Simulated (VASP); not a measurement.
# NbC (Niobocarbide): pressure against volume, fitted and tested on a withheld row

System: NbC (Niobocarbide), 1 Nb and 1 C in the cell, space group Fm-3m. From the study “A VASP study of NbC (Niobocarbide) (PBEsol + D3(BJ)): structure first, properties next”.

Method: PBEsol with D3(BJ); plane waves and PAW (Nb_sv, C) (VASP 6.6.1). Settings shared by all rows: PAW datasets (Nb_sv, C), PAW release PBE 64, 9×9×9 k-mesh, ENCUT 520 eV, ISMEAR 0, SIGMA 0.05 eV. Spin-orbit coupling is left out; it would split some degenerate bands. The k-sampling is coarse for a metal, so the Fermi level, pressures and the shape of the cell carry errors. With an odd electron count and no spin the cell is a metal by construction. Modes at Γ alone can't show that the crystal is stable at other wave vectors. No search among competing phases was made, and a listed structure need not be the one stable at ambient conditions. All values are for a static lattice at zero temperature.

Each row is one run; the cell is scaled evenly and the fractional positions agree within 0.0002.

Computed values, one withheld:

| volume (Å³/atom) | pressure (GPa) |
| --- | --- |
| 10.121 | 23.54 |
| 10.336 | 14.84 |
| 10.552 | ? |
| 10.767 | -0.06 |
| 10.983 | -6.44 |
| 11.198 | -12.19 |
| 11.413 | -17.42 |

Q: What pressure should the row at volume = 10.552 Å³/atom hold? Fit a suitable law to the other rows.

**Law.** The bulk modulus is B = −dP/d ln V, and it changes with volume, so the pressure is fitted as a parabola in u = ln(V/10.767). In symbols, P = c0 + c1 u + c2 u², with pressure in GPa.

**Fit.** Least squares on 6 rows gives c0 = -0.041844, c1 = -337.724 and c2 = 689.886.

| volume (Å³/atom) | u | computed | fit | computed − fit |
| --- | --- | --- | --- | --- |
| 10.121 | -0.061873 | 23.54 | 23.495 | 0.045 |
| 10.336 | -0.040853 | 14.84 | 14.907 | -0.067 |
| 10.767 | 0 | -0.06 | -0.042 | -0.018 |
| 10.983 | 0.019863 | -6.44 | -6.478 | 0.038 |
| 11.198 | 0.039249 | -12.19 | -12.234 | 0.044 |
| 11.413 | 0.058267 | -17.42 | -17.378 | -0.042 |

At V = 10.767, where u = 0, the slope gives B = −dP/d ln V = 338 GPa. The fit crosses zero pressure at u = -1.2e-4, V = 10.77 Å³/atom.

**Prediction.** At volume = 10.552 Å³/atom, u = -0.02017, so the law predicts 7.051 GPa. The computed value is 7.01 GPa, 0.041 below the prediction (0.6 % of it). The row lies between fitted rows, so this is an interpolation. The miss is about equal to the rms residual of the fit, 0.045.

Wall times in the study that this comes from, which may hold more runs than are used here (VASP, SCF, PBEsol+D3(BJ), NbC, 2 atoms, k-mesh 9×9×9, cutoff 520 eV): 4 runs, 3 to 3.2 s each, on 2 MPI ranks of Intel Xeon 6975P-C (Granite Rapids), shared host.

[Hosts, paths, dates, database ids (printed as entryN), source tags and the programs' standing remarks are cut or masked in the printed files.]

[A measured line is paired with the nearest computed mode of its activity, which favours agreement.]

[In band tables of VASP the shares of atoms and orbitals are scaled to a sum of 1 inside the atoms' spheres.]
